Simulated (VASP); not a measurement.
# LiZn3 (Fm-3m) in VASP: further runs

LiZn3 is run at these levels: r2SCAN; tasks: single point.

Program: VASP 6.6.1. These are calculated values, not measurements. Logs are shortened: lines on timing, memory, paths and dates and some standing lists are left out, and cuts for length are marked.

## (1) The cell of the first run

Symmetry: Fm-3m, No. 225, cubic system. The conventional cell has a = 5.900 Å, b = 5.900 Å, c = 5.900 Å, α = 90.00°, β = 90.00°, γ = 90.00°. Li (site symmetry m-3m) has 14 Zn at 2.55 to 2.95 Å within 3.4 Å. Zn (site symmetry -43m) has 4 Li at 2.55 Å and 10 Zn at 2.55 to 2.95 Å within 3.4 Å. Zn (site symmetry m-3m) has 8 Zn at 2.55 Å and 6 Li at 2.95 Å within 3.4 Å.

## (2) Single point, r2SCAN (12.84 Å³/atom)

POSCAR

```
LiZn3
1.0
    0.0000000000      2.9502205734      2.9502205734
    2.9502205734      0.0000000000      2.9502205734
    2.9502205734      2.9502205734      0.0000000000
Li Zn
1 3
Direct
    0.0000000000      0.0000000000      0.0000000000
    0.2500000000      0.2500000000      0.2500000000
    0.7500000000      0.7500000000      0.7500000000
    0.5000000000      0.5000000000      0.5000000000
```

INCAR.step1

```
SYSTEM = LiZn3
PREC = Accurate
ENCUT = 520
ISMEAR = 0
SIGMA = 0.1
LREAL = .False.
LASPH = .True.
NELM = 60
NBANDS = 28
GGA = PE
ALGO = Normal
EDIFF = 1E-4
LWAVE = .True.
LCHARG = .False.
```

INCAR.step2

```
SYSTEM = LiZn3
PREC = Accurate
ENCUT = 520
EDIFF = 1E-6
ISMEAR = 0
SIGMA = 0.1
LREAL = .False.
LASPH = .True.
NELM = 60
ALGO = Normal
ISIF = 2
LWAVE = .False.
LCHARG = .False.
METAGGA = R2SCAN
LMIXTAU = .True.
NBANDS = 28
ISTART = 1
```

KPOINTS

```
regular mesh
0
Gamma
  12 12 12
  0 0 0
```

Potentials or basis: VASP PAW PBE potentials, release 64 (Li_sv, Zn).

Command:

```console
cat potpaw_PBE.64/Li_sv/POTCAR potpaw_PBE.64/Zn/POTCAR > POTCAR
cp INCAR.step1 INCAR
mpirun -np 1 vasp_std > vasp.out
cp INCAR.step2 INCAR
mpirun -np 1 vasp_std > vasp.out
```

OUTCAR:

```text
SYSTEM = LiZn3
   PREC = Accurate
   ENCUT = 520
   EDIFF = 1E-6
   ISMEAR = 0
   LREAL = .False.
   LASPH = .True.
   NELM = 60
   ISIF = 2
   METAGGA = R2SCAN
   ISTART = 1

 ion  position               nearest neighbor table
   1  0.000  0.000  0.000-   3 2.55   3 2.55   3 2.55   2 2.55   3 2.55   2 2.55   2 2.55   2 2.55

   2  0.250  0.250  0.250-   1 2.55   1 2.55   1 2.55   1 2.55   4 2.55   4 2.55   4 2.55   4 2.55
                             3 2.95   3 2.95   3 2.95   3 2.95   3 2.95   3 2.95
   3  0.750  0.750  0.750-   4 2.55   4 2.55   4 2.55   1 2.55   4 2.55   1 2.55   1 2.55   1 2.55
                             2 2.95   2 2.95   2 2.95   2 2.95   2 2.95   2 2.95
   4  0.500  0.500  0.500-   2 2.55   2 2.55   2 2.55   2 2.55   3 2.55   3 2.55   3 2.55   3 2.55

  LATTYP: Found a face centered cubic cell.
 ALAT       =     5.9004411468

  Lattice vectors:

 A1 = (   0.0000000000,   2.9502205734,   2.9502205734)
 A2 = (   2.9502205734,   0.0000000000,   2.9502205734)
 A3 = (   2.9502205734,   2.9502205734,   0.0000000000)

Analysis of symmetry for initial positions (statically):
=====================================================================
 Subroutine PRICEL returns:
 Original cell was already a primitive cell.

 Routine SETGRP: Setting up the symmetry group for a
 face centered cubic supercell.

 Subroutine GETGRP returns: Found 48 space group operations
 (whereof 48 operations were pure point group operations)
 out of a pool of 48 trial point group operations.

The static configuration has the point symmetry O_h .

Analysis of symmetry for dynamics (positions and initial velocities):
=====================================================================
 Subroutine PRICEL returns:
 Original cell was already a primitive cell.

 Routine SETGRP: Setting up the symmetry group for a
 face centered cubic supercell.

 Subroutine GETGRP returns: Found 48 space group operations
 (whereof 48 operations were pure point group operations)
 out of a pool of 48 trial point group operations.

The dynamic configuration has the point symmetry O_h .

 Subroutine INISYM returns: Found 48 space group operations
 (whereof 48 operations are pure point group operations),
 and found     1 'primitive' translations

----------------------------------------------------------------------------------------

                                     Primitive cell

  volume of cell :      51.3563

  direct lattice vectors                    reciprocal lattice vectors
     0.000000000  2.950220573  2.950220573    -0.169478853  0.169478853  0.169478853
     2.950220573  0.000000000  2.950220573     0.169478853 -0.169478853  0.169478853
     2.950220573  2.950220573  0.000000000     0.169478853  0.169478853 -0.169478853

  length of vectors
     4.172241947  4.172241947  4.172241947     0.293545985  0.293545985  0.293545985

  position of ions in fractional coordinates (direct lattice)
     0.000000000  0.000000000  0.000000000
     0.250000000  0.250000000  0.250000000
     0.750000000  0.750000000  0.750000000
     0.500000000  0.500000000  0.500000000

  ion indices of the primitive-cell ions
   primitive index   ion index
                 1           1
                 2           2
                 3           3
                 4           4

----------------------------------------------------------------------------------------

 KPOINTS: regular mesh

Automatic generation of k-mesh.
 Grid dimensions read from file:
 generate k-points for:   12   12   12

 Generating k-lattice:

  Cartesian coordinates                     Fractional coordinates (reciprocal lattice)
    -0.014123238  0.014123238  0.014123238     0.083333333  0.000000000  0.000000000
     0.014123238 -0.014123238  0.014123238     0.000000000  0.083333333  0.000000000
     0.014123238  0.014123238 -0.014123238     0.000000000  0.000000000  0.083333333

  Length of vectors
     0.024462165  0.024462165  0.024462165

  Shift w.r.t. Gamma in fractional coordinates (k-lattice)
     0.000000000  0.000000000  0.000000000

 Subroutine IBZKPT returns following result:
 ===========================================

 Found     72 irreducible k-points:

 Following reciprocal coordinates:
            Coordinates               Weight
  0.000000  0.000000  0.000000      1.000000
  0.083333  0.000000  0.000000      8.000000
  0.166667  0.000000  0.000000      8.000000
  0.250000  0.000000  0.000000      8.000000
  0.333333  0.000000  0.000000      8.000000
  0.416667  0.000000  0.000000      8.000000
[... 16 lines left out ...]
  0.500000  0.166667  0.000000     24.000000
 -0.416667  0.166667  0.000000     24.000000
 [... further k-points ...]
   k-points           NKPTS =     72   k-points in BZ     NKDIM =     72   number of bands    NBANDS=     28
   number of dos      NEDOS =    301   number of ions     NIONS =      4
   total plane-waves  NPLWV =  32768
   dimension x,y,z NGX =    32 NGY =   32 NGZ =   32
   dimension x,y,z NGXF=    64 NGYF=   64 NGZF=   64
   ions per type =               1   3
   NGX,Y,Z   is equivalent  to a cutoff of  12.75, 12.75, 12.75 a.u.
   NGXF,Y,Z  is equivalent  to a cutoff of  25.50, 25.50, 25.50 a.u.
 SYSTEM =  LiZn3
   PREC   = accura    normal or accurate (medium, high low for compatibility)
   ISTART =      1    job   : 0-new  1-cont  2-samecut
   ICHARG =      0    charge: 1-file 2-atom 10-const
   ISPIN  =      1    spin polarized calculation?
   LNONCOLLINEAR =      F non collinear calculations
   LSORBIT =      F    spin-orbit coupling
   LASPH  =      T    aspherical Exc in radial PAW
   ENCUT  =  520.0 eV  38.22 Ry    6.18 a.u.   7.76  7.76  7.76*2*pi/ulx,y,z
   NELM   =     60;   NELMIN=  2; NELMDL=  0     # of ELM steps
   EDIFF  = 0.1E-05   stopping-criterion for ELM
   LREAL  =      F    real-space projection
   EDIFFG = 0.1E-04   stopping-criterion for IOM
   NSW    =      0    number of steps for IOM
   IBRION =     -1    ionic relax: 0-MD 1-quasi-New 2-CG
   NFREE  =      0    steps in history (QN), initial steepest desc. (CG)
   ISIF   =      2    stress and relaxation
   ISYM   =      2    0-nonsym 1-usesym 2-fastsym
   POTIM  = 0.5000    time-step for ionic-motion
   TEBEG  =    0.0;   TEEND  =   0.0 temperature during run
   PSTRESS=    0.0 pullay stress
   NELECT =      39.0000    total number of electrons
   NUPDOWN=      -1.0000    fix difference up-down
   EMIN   =  10.00;   EMAX   =-10.00  energy-range for DOS
   EFERMI =   0.00;   METHOD = LEGACY
   ISMEAR =     0;   SIGMA  =   0.10  broadening in eV -4-tet -1-fermi 0-gaus
   EFERMI_NEDOS =   21; number of points for ismear=-14 and -15
   IALGO  =     38    algorithm
   IMIX   =      4    mixing-type and parameters
     AMIX     =   0.40;   BMIX     =  1.00
     AMIX_MAG =   1.60;   BMIX_MAG =  1.00
  volume/ion in A,a.u.               =      12.84        86.64
  Fermi-wavevector in a.u.,A,eV,Ry     =   1.493592  2.822479 30.352095  2.230816
  Thomas-Fermi vector in A             =   2.605973
   LORBIT       =      0    0 simple, 1 ext, 2 COOP (PROOUT), +10 PAW based schemes
   METAGGA = R2SCAN    functional components
   LHFCALC =     F    Hartree Fock is set to
   AEXX    =    0.0000 exact exchange contribution
   IVDW    =     0    specifies the selected vdW correction
   LEPSILON=     F    determine dielectric tensor
   LRPA    =     F    only Hartree local field effects (RPA)
 non-spin polarized calculation
 Gauss-broadening in eV      SIGMA  =   0.10
  energy-cutoff  :      520.00
  volume of cell :       51.36
 maximum number of plane-waves:      1411
   NGX = 15   NGY = 15   NGZ = 15

 number of electron      38.9999980 magnetization

 Free energy of the ion-electron system (eV)
  ---------------------------------------------------
  ext. energy  EPLUGINS =         0.00000000
  ---------------------------------------------------
  free energy    TOTEN  =       -29.72695974 eV

  energy without entropy =      -29.72153877  energy(sigma->0) =      -29.72424925

 E-fermi :   3.5039     XC(G=0): -12.5447

 val. band max:        3.4898969024   @ k =  -0.4167   0.1667   0.0000
 cond. band min:       3.5120301783   @ k =   0.3333   0.1667   0.0000
 fundamental gap:      0.0221332759
 Fermi energy:         3.5038746073

 k-point     1 :       0.0000    0.0000    0.0000
  band No.  band energies     occupation
      1     -44.2706      2.00000
      2      -7.1110      2.00000
      3      -5.1968      2.00000
      4      -5.1968      2.00000
      5      -4.8600      2.00000
      6      -4.8600      2.00000
[... 20 lines left out ...]
     27       9.6183      0.00000
     28      10.5883      0.00000

 k-point     2 :       0.0833    0.0000    0.0000
  band No.  band energies     occupation
      1     -44.2705      2.00000
      2      -7.0248      2.00000
      3      -5.1839      2.00000
      4      -5.1839      2.00000
      5      -4.9246      2.00000
      6      -4.8849      2.00000
[... 20 lines left out ...]
     27       9.5688      0.00000
     28      11.2233      0.00000

 k-point     3 :       0.1667    0.0000    0.0000
  band No.  band energies     occupation
      1     -44.2703      2.00000
      2      -6.7711      2.00000
      3      -5.1457      2.00000
      4      -5.1457      2.00000
      5      -4.9749      2.00000
      6      -4.9151      2.00000
[... 20 lines left out ...]
     27      10.9329      0.00000
     28      12.7263      0.00000

 k-point     4 :       0.2500    0.0000    0.0000
  band No.  band energies     occupation
      1     -44.2702      2.00000
      2      -6.3706      2.00000
      3      -5.0845      2.00000
      4      -5.0845      2.00000
      5      -4.9951      2.00000
      6      -4.9421      2.00000
[... 578 lines left out ...]
     27      15.0487      0.00000
     28      16.5442      0.00000

 k-point    23 :       0.5000    0.1667    0.0000
  band No.  band energies     occupation
      1     -44.2698      2.00000
      2      -5.2804      2.00000
      3      -5.0750      2.00000
      4      -5.0009      2.00000
      5      -4.9969      2.00000
      6      -4.9007      2.00000
[... 20 lines left out ...]
     27      15.3634      0.00000
     28      15.9871      0.00000

 k-point    24 :      -0.4167    0.1667    0.0000
  band No.  band energies     occupation
      1     -44.2698      2.00000
      2      -5.2508      2.00000
      3      -5.0620      2.00000
      4      -4.9906      2.00000
      5      -4.9733      2.00000
      6      -4.9222      2.00000
[... 20 lines left out ...]
     27      14.3018      0.00000
     28      17.7521      0.00000

 [... further k-points ...]

------------------------ aborting loop because EDIFF is reached ----------------------------------------

  FORCE on cell =-STRESS in cart. coord.  units (eV):
  Direction    XX          YY          ZZ          XY          YZ          ZX
  --------------------------------------------------------------------------------------
  -------------------------------------------------------------------------------------
  Total        1.6990839      1.6990839      1.6990839     -0.0000000     -0.0000000     -0.0000000
  in kB       53.0068453     53.0068453     53.0068453     -0.0000000     -0.0000000     -0.0000000
  external PRESSURE =      53.0068453 kB  Pullay stress =       0.0000000 kB

 VOLUME and BASIS-vectors are now :
 -----------------------------------------------------------------------------
  energy-cutoff  :      520.00
  volume of cell :       51.36
      direct lattice vectors                 reciprocal lattice vectors
     0.000000000  2.950220573  2.950220573    -0.169478853  0.169478853  0.169478853
     2.950220573  0.000000000  2.950220573     0.169478853 -0.169478853  0.169478853
     2.950220573  2.950220573  0.000000000     0.169478853  0.169478853 -0.169478853

 POSITION                                       TOTAL-FORCE (eV/Angst)
 -----------------------------------------------------------------------------------
      0.00000      0.00000      0.00000        -0.000000     -0.000000     -0.000000
      1.47511      1.47511      1.47511         0.000000      0.000000     -0.000000
      4.42533      4.42533      4.42533        -0.000000     -0.000000      0.000000
      2.95022      2.95022      2.95022        -0.000000     -0.000000     -0.000000
 -----------------------------------------------------------------------------------
    total drift:                               -0.000000     -0.000000      0.000000

  FREE ENERGIE OF THE ION-ELECTRON SYSTEM (eV)
  ---------------------------------------------------
  free  energy   TOTEN  =       -29.7269597355 eV

  energy  without entropy=      -29.7215387713  energy(sigma->0) =      -29.72424925
```

It took 3.4 min on 1 thread of Intel Xeon Platinum 8488C (Sapphire Rapids), shared host; peak memory 0.24 GiB.

What came out:

```
Free energy            : -29.7270 eV
Band gap on the k mesh : zero (an odd number of electrons rules out a gap without spin polarisation)
```

Caveat: the cutoff is under 1.25 times the usual one of these potentials, so pressure, stress and relaxed cells hold a basis-set (Pulay) error; the PAW data sets were made with another functional, which shifts forces and pressure a little.

## (3) Single point, r2SCAN (13.25 Å³/atom)

This run uses another cell than the first one, of 13.25 Å³/atom.

POSCAR

```
LiZn3
1.0
    0.0000000000      2.9812778091      2.9812778091
    2.9812778091      0.0000000000      2.9812778091
    2.9812778091      2.9812778091      0.0000000000
Li Zn
1 3
Direct
    0.0000000000      0.0000000000      0.0000000000
    0.2500000000      0.2500000000      0.2500000000
    0.7500000000      0.7500000000      0.7500000000
    0.5000000000      0.5000000000      0.5000000000
```

INCAR.step1

```
SYSTEM = LiZn3
PREC = Accurate ; ENCUT = 520
ISMEAR = 0 ; SIGMA = 0.1
LREAL = .False. ; LASPH = .True.
NELM = 60 ; NBANDS = 28
GGA = PE ; ALGO = Normal
EDIFF = 1E-4 ; LWAVE = .True.
LCHARG = .False.
```

INCAR.step2

```
SYSTEM = LiZn3
PREC = Accurate ; ENCUT = 520
EDIFF = 1E-7 ; ISMEAR = 0
SIGMA = 0.1 ; LREAL = .False.
LASPH = .True. ; NELM = 60
ALGO = Normal ; ISIF = 2
LWAVE = .False. ; LCHARG = .False.
METAGGA = R2SCAN ; LMIXTAU = .True.
NBANDS = 28 ; ISTART = 1
```

KPOINTS

```
Automatic mesh
0
Gamma
  12 12 12
  0 0 0
```

Potentials or basis: VASP PAW PBE potentials, release 64 (Li_sv, Zn).

Command:

```console
cat potpaw_PBE.64/Li_sv/POTCAR potpaw_PBE.64/Zn/POTCAR > POTCAR
cp INCAR.step1 INCAR
mpirun -np 1 vasp_std > vasp.out
cp INCAR.step2 INCAR
mpirun -np 1 vasp_std > vasp.out
```

Wall time 4.4 min (1 thread of Intel Xeon Platinum 8488C (Sapphire Rapids), shared host); peak memory 0.24 GiB.

It converged, with:

| Property | Result |
| --- | --- |
| Free energy | -29.7672 eV |
| Band gap on the k mesh | zero (an odd number of electrons rules out a gap without spin polarisation) |

Levels at points of the mesh, in eV from the Fermi level:
```
           k point  band 18  band 19  band 20  band 21  band 22  band 23
(0.00, 0.00, 0.00)     2.70     2.70     2.70     3.61     3.61     3.61
(0.50, 0.00, 0.00)    -6.33     1.31     1.31     2.43     2.43     2.88
(0.50, 0.50, 0.00)    -5.26    -2.34    -2.34    -0.46     2.94    10.93
```

Caveat: the cutoff is under 1.25 times the usual one of these potentials, so pressure, stress and relaxed cells hold a basis-set (Pulay) error; the PAW data sets were made with another functional, which shifts forces and pressure a little.

## (4) Single point, r2SCAN (14.07 Å³/atom)

This run uses another cell than the first one, of 14.07 Å³/atom.

POSCAR

```
LiZn3
1.0
    0.0000000000      3.0415218748      3.0415218748
    3.0415218748      0.0000000000      3.0415218748
    3.0415218748      3.0415218748      0.0000000000
Li Zn
1 3
Direct
    0.0000000000      0.0000000000      0.0000000000
    0.2500000000      0.2500000000      0.2500000000
    0.7500000000      0.7500000000      0.7500000000
    0.5000000000      0.5000000000      0.5000000000
```

INCAR.step1

```
PREC = Accurate ; ENCUT = 520
ISMEAR = 0 ; SIGMA = 0.1
LREAL = False ; LASPH = True
NELM = 60 ; NBANDS = 28
GGA = PE ; ALGO = Normal
EDIFF = 1E-4 ; LWAVE = True
LCHARG = False
```

INCAR.step2

```
PREC = Accurate ; ENCUT = 520
EDIFF = 1E-7 ; ISMEAR = 0
SIGMA = 0.1 ; LREAL = False
LASPH = True ; NELM = 60
ALGO = Normal ; ISIF = 2
LWAVE = False ; LCHARG = True
METAGGA = R2SCAN ; LMIXTAU = True
LELF = True ; LVHAR = True
NBANDS = 28 ; ISTART = 1
```

KPOINTS

```
regular mesh
0
Gamma
  12 12 12
```

Command:

```console
cat potpaw_PBE.64/Li_sv/POTCAR potpaw_PBE.64/Zn/POTCAR > POTCAR
cp INCAR.step1 INCAR
mpirun -np 1 vasp_std > vasp.out
cp INCAR.step2 INCAR
mpirun -np 1 vasp_std > vasp.out
```

It took 4.1 min on 1 thread of Intel Xeon Platinum 8488C (Sapphire Rapids), shared host; peak memory 0.24 GiB.

It converged, with:

| Item | Value |
| --- | --- |
| Free energy | -29.7747 eV |
| Band gap on the k mesh | zero (an odd number of electrons rules out a gap without spin polarisation) |

Levels at points of the mesh, in eV from the Fermi level:
```
           k point  band 18  band 19  band 20  band 21  band 22  band 23
(0.00, 0.00, 0.00)     2.64     2.64     2.64     3.46     3.52     3.52
(0.50, 0.00, 0.00)    -6.08     1.30     1.30     2.39     2.39     2.56
(0.50, 0.50, 0.00)    -5.09    -2.14    -2.14    -0.61     2.77    10.48
```

Caveat: the cutoff is under 1.25 times the usual one of these potentials, so pressure, stress and relaxed cells hold a basis-set (Pulay) error; the PAW data sets were made with another functional, which shifts forces and pressure a little.

(Part 1 of 2 ends here.)

The gap in the log of VASP goes by the Fermi energy; the results here count the filled bands.